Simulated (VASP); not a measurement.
# BaTiO3: electric field gradients

Wanted: the field gradients at the nuclei of BaTiO3. The cell has space group P4mm. The start is a cell from a database of measured crystal structures.

Method: LDA, no spin polarisation; plane waves and PAW (Ba_sv_GW, Ti_sv, O), in the first sound run; inputs show where later runs differ, in VASP 6.6.1.

Report form: the programs' logs are mostly left out.

The database entry behind the starting cell differs from later determinations by our own check (c/a about 0.6 % short), so it need not match the best structure at ambient conditions.

### 1. Set-up

Symmetry: P4mm, No. 99, tetragonal system. Conventional cell: a = 4.000 Å, b = 4.000 Å, c = 4.018 Å, α = 90.00°, β = 90.00°, γ = 90.00°. Nearest to Ba lie 12 O at 2.79 to 2.88 Å. Nearest to Ti lie 6 O at 1.89 to 2.13 Å. O has 2 Ti at 2.00 Å and 4 Ba at 2.79 to 2.88 Å nearest. Nearest to O lie 2 Ti at 1.89 to 2.13 Å and 4 Ba at 2.83 Å. Farther neighbours and most contacts between anions are not listed.

### 2. Relaxation

The atoms are relaxed first inside the given cell, which is kept (ISIF = 2), since local probes depend on the positions.

The input, INCAR:

```
SYSTEM = BaTiO3
PREC = Accurate
ENCUT = 520
EDIFF = 1E-06
NELM = 100
ISMEAR = 0
SIGMA = 0.05
LREAL = .FALSE.
ALGO = Normal
GGA = CA
NBANDS = 26
LASPH = .TRUE.
LWAVE = .FALSE.
LCHARG = .FALSE.
KPAR = 2
IBRION = 2
NSW = 60
ISIF = 2
EDIFFG = -0.01
```

The input, POSCAR:

```
BaTiO3
1.0
    3.9998000000      0.0000000000      0.0000000000
    0.0000000000      3.9998000000      0.0000000000
    0.0000000000      0.0000000000      4.0180000000
Ba Ti O
1 1 3
Direct
    0.0000000000      0.0000000000      0.0000000000
    0.5000000000      0.5000000000      0.4900000000
    0.0000000000      0.5000000000      0.5170000000
    0.5000000000      0.0000000000      0.5170000000
    0.5000000000      0.5000000000      0.0190000000
```

The input, KPOINTS:

```
Automatic mesh
0
Gamma
5 5 5
0 0 0
```

PAW data sets: Ba_sv_GW, Ti_sv and O (PBE family, release 64).

Started as:

```sh
$ mpirun -np 2 vasp_std
```

Elapsed: 59 s, on 2 MPI ranks of Intel Xeon Platinum 8375C at 2.90GHz (Ice Lake), shared host; peak memory 0.35 GiB.

The PAW data sets were made with PBE, though LDA sets exist; this is a small mismatch. The run keeps the 8 symmetry operations of its start, so it cannot find a distortion of lower symmetry.

The steps of the relaxation:

```tsv
step	energy less that of the first step (eV)	largest force (eV/Å)
1	0.0000	0.3586
2	-0.0063	0.1637
3	-0.0078	0.0611
4	-0.0081	0.0233
5	-0.0081	0.0285
6	-0.0082	0.0176
7	-0.0082	0.0153
8	-0.0082	0.0052
```

The atoms that moved most (Å):

```tsv
atom	dx	dy	dz	length
O5	0.000	0.000	0.030	0.030
Ti2	0.000	0.000	-0.019	0.019
Ba1	0.000	0.000	-0.006	0.006
```

The relaxed structure:

```xyz
5
Lattice="3.9998 0.0000 0.0000 0.0000 3.9998 0.0000 0.0000 0.0000 4.0180" Properties=species:S:1:pos:R:3 pbc="T T T"
Ba    0.0000    0.0000   -0.0060
Ti    1.9999    1.9999    1.9497
O     0.0000    1.9999    2.0746
O     1.9999    0.0000    2.0746
O     1.9999    1.9999    0.1067
```

Numbers from this step:

* free energy (TOTEN): -45.82 eV
* Fermi energy: 5.326 eV
* pressure: -7.041 GPa

At LDA, with these data sets, the largest force is down to 0.0052 eV/Å.

### 3. Local probes at LDA

This step: LDA, no spin polarisation; plane waves and PAW (Ba_sv, Ti_sv, O) (VASP 6.6.1).

Field gradients probe the charge near the nuclei, so LASPH is on and the cutoff is at least 1.4 times the default of the data sets; this run is at LDA.

The input, INCAR:

```
SYSTEM = BaTiO3
PREC = Accurate
ENCUT = 560
EDIFF = 1E-07
NELM = 100
ISMEAR = -1
SIGMA = 0.05
LREAL = .FALSE.
ALGO = Normal
GGA = CA
NBANDS = 26
LASPH = .TRUE.
LORBIT = 11
LWAVE = .FALSE.
LCHARG = .FALSE.
KPAR = 2
LEFG = .TRUE.
ICORELEVEL = 1
```

The input, POSCAR:

```
BaTiO3
1.0
    3.9998000000      0.0000000000      0.0000000000
    0.0000000000      3.9998000000      0.0000000000
    0.0000000000      0.0000000000      4.0180000000
Ba Ti O
1 1 3
Direct
    0.0000000000      0.0000000000      0.9985186609
    0.5000000000      0.5000000000      0.4852497549
    0.0000000000      0.5000000000      0.5163333183
    0.5000000000      0.0000000000      0.5163333183
    0.5000000000      0.5000000000      0.0265649475
```

The input, KPOINTS:

```
Automatic mesh
0
Gamma
8 8 8
0 0 0
```

PAW data sets: Ba_sv, Ti_sv and O (PBE family, release 64).

Started as:

```sh
$ mpirun -np 2 vasp_std
```

Wall time 52 s (2 MPI ranks); peak memory 0.49 GiB; 1.7 min of CPU time.

These are scalar-relativistic Kohn-Sham levels of the ground state, with no core hole, so they are not binding energies. Harder data sets than Ba_sv exist (the GW ones), and pressures, volumes and forces can shift noticeably with them.

Numbers from this step:

| Item | Value |
| --- | --- |
| free energy (TOTEN) | -44.28 eV |
| Fermi energy | 4.381 eV |
| pressure | -5.499 GPa |

The two shallowest core shells; atoms whose shallowest level rounds to another's at 0.01 eV are left out. Core levels, by row:

```tsv
atom	shell	level below the valence-band top (eV)
Ba1	4p	171.4
Ba1	4d	80.18
Ti2	2s	531.6
Ti2	2p	438.9
O3	1s	504.1
O5	1s	504.3
```

Electric field gradients, by row:

```tsv
atom	Vxx (V/Å²)	Vyy (V/Å²)	Vzz (V/Å²)	asymmetry
Ba1	3.672	3.672	-7.345	0
Ti2	1.633	1.633	-3.265	0
O3	-12.96	-11.16	24.12	0.075
O4	-12.96	-11.16	24.12	0.075
O5	-5.238	-5.238	10.48	0
```

The largest gradient is 24.12 V/Å², at O3.

### 4. Changed settings

A run with a slip in its input follows, to show how it looks in the output.

Edit INCAR of step 3 so:

```diff
@@ -4,3 +4,3 @@
 EDIFF = 1E-07
-NELM = 100
+NELM = 79
 ISMEAR = -1
```

Edit POSCAR of step 3 so:

```diff
@@ -2,5 +2,5 @@
 1.0
-    3.9998000000      0.0000000000      0.0000000000
-    0.0000000000      3.9998000000      0.0000000000
-    0.0000000000      0.0000000000      4.0180000000
+    7.5585300000      0.0000000000      0.0000000000
+    0.0000000000      7.5585300000      0.0000000000
+    0.0000000000      0.0000000000      7.5929200000
 Ba Ti O
```

The input, KPOINTS:

```
Automatic mesh
0
Gamma
4 4 4
0 0 0
```

Started as:

```sh
$ mpirun -np 2 vasp_std
```

The job ended after 6.9 min (2 MPI ranks; peak memory 1.1 GiB).

The run was stopped at its time limit, by a STOPCAR file.

At the end rms(c) stands at 2e-01, with no steady fall over the second half of the cycles shown.

The fault in the input: cell typed in bohr. POSCAR is in ångström: multiply bohr by 0.529.

### 5. Local probes at r2SCAN

This step: r2SCAN, no spin polarisation; plane waves and PAW (Ba_sv, Ti_sv, O) (VASP 6.6.1).

Field gradients probe the charge near the nuclei, so LASPH is on and the cutoff is at least 1.4 times the default of the data sets; this run is at r2SCAN.

The input, INCAR:

```
SYSTEM = BaTiO3
PREC = Accurate
ENCUT = 560
EDIFF = 1E-07
NELM = 100
ISMEAR = -1
SIGMA = 0.05
LREAL = .FALSE.
ALGO = Normal
METAGGA = R2SCAN
LASPH = .TRUE.
NBANDS = 26
LORBIT = 11
LWAVE = .FALSE.
LCHARG = .FALSE.
KPAR = 2
LEFG = .TRUE.
```

Edit POSCAR of step 4 so:

```diff
@@ -2,5 +2,5 @@
 1.0
-    7.5585300000      0.0000000000      0.0000000000
-    0.0000000000      7.5585300000      0.0000000000
-    0.0000000000      0.0000000000      7.5929200000
+    3.9998000000      0.0000000000      0.0000000000
+    0.0000000000      3.9998000000      0.0000000000
+    0.0000000000      0.0000000000      4.0180000000
 Ba Ti O
```

The input, KPOINTS:

```
Automatic mesh
0
Gamma
8 8 8
0 0 0
```

Started as:

```sh
$ mpirun -np 2 vasp_std
```

Wall time 2.7 min (2 MPI ranks); peak memory 0.56 GiB.

The atoms bear forces, and field gradients depend strongly on their positions. The PAW data sets were made with PBE, which is usual practice but a small mismatch for other functionals.

Numbers from this step:

```
free energy (TOTEN) : -74.2516 eV
Fermi energy        : 4.575 eV
pressure            : 2.075 GPa
```

Electric field gradients, by row:

```tsv
atom	Vxx (V/Å²)	Vyy (V/Å²)	Vzz (V/Å²)	asymmetry
Ba1	3.76	3.76	-7.521	0
Ti2	0.536	0.536	-1.071	0
O3	-16.32	-15.38	31.71	0.03
O4	-16.32	-15.38	31.71	0.03
O5	-9.254	-9.254	18.51	0
```

The largest gradient is 31.71 V/Å², at O3.

### 6. Summary

This step: electric field gradients, LDA, r2SCAN; plane waves and PAW (VASP 6.6.1).

Derived from the runs above.

Cost is wall time times ranks on a shared host. EFG, by row:

```tsv
functional	Vzz Ba1 (V/Å²)	Vzz Ti2 (V/Å²)	Vzz O3 (V/Å²)	Vzz O5 (V/Å²)	cost (core minutes)
LDA	-7.345	-3.265	24.12	10.48	1.73
r2SCAN	-7.521	-1.071	31.71	18.51	5.37
```

### 7. Outcome

```json
{
 "LDA": "largest |Vzz| 24.1 V/Å²",
 "r2SCAN": "largest |Vzz| 31.7 V/Å²"
}
```

**Reading.** The largest field gradient is that at O3, Vzz = 24.1 V/Å² at LDA, with an asymmetry of 0.07. On that site the functionals span 24.1 to 31.7 V/Å², at costs of 1.7 to 5.4 core minutes. For isotopes with a quadrupole moment, the coupling follows from Vzz times that moment. Kohn-Sham core levels are too shallow against measured binding energies; only differences between inequivalent sites of one element, where there are any, carry meaning. The given cell is kept, although it stands at -5.5 GPa at LDA and ENCUT = 560 eV, which holds the mismatch of the given cell with this functional and any basis-set error; the relaxation of the atoms, at LDA and ENCUT = 520 eV, gave -7.0 GPa. Not tabulated here, as repeats of values shown or as unfit to read for their mesh, reference level or band range: gaps (local probes, relaxation).

[Lines on the potential files, build, host, timing and source positions are cut from VASP's logs without a mark.]

[Logs are printed without paths, hosts, clocks, repeated set-up lines and the standing remarks that a program may print on its own settings, such as how far it seeks lower states.]

[Hosts, paths, dates, database ids (printed as entryN), source tags and the programs' standing remarks are cut or masked in the printed files.]
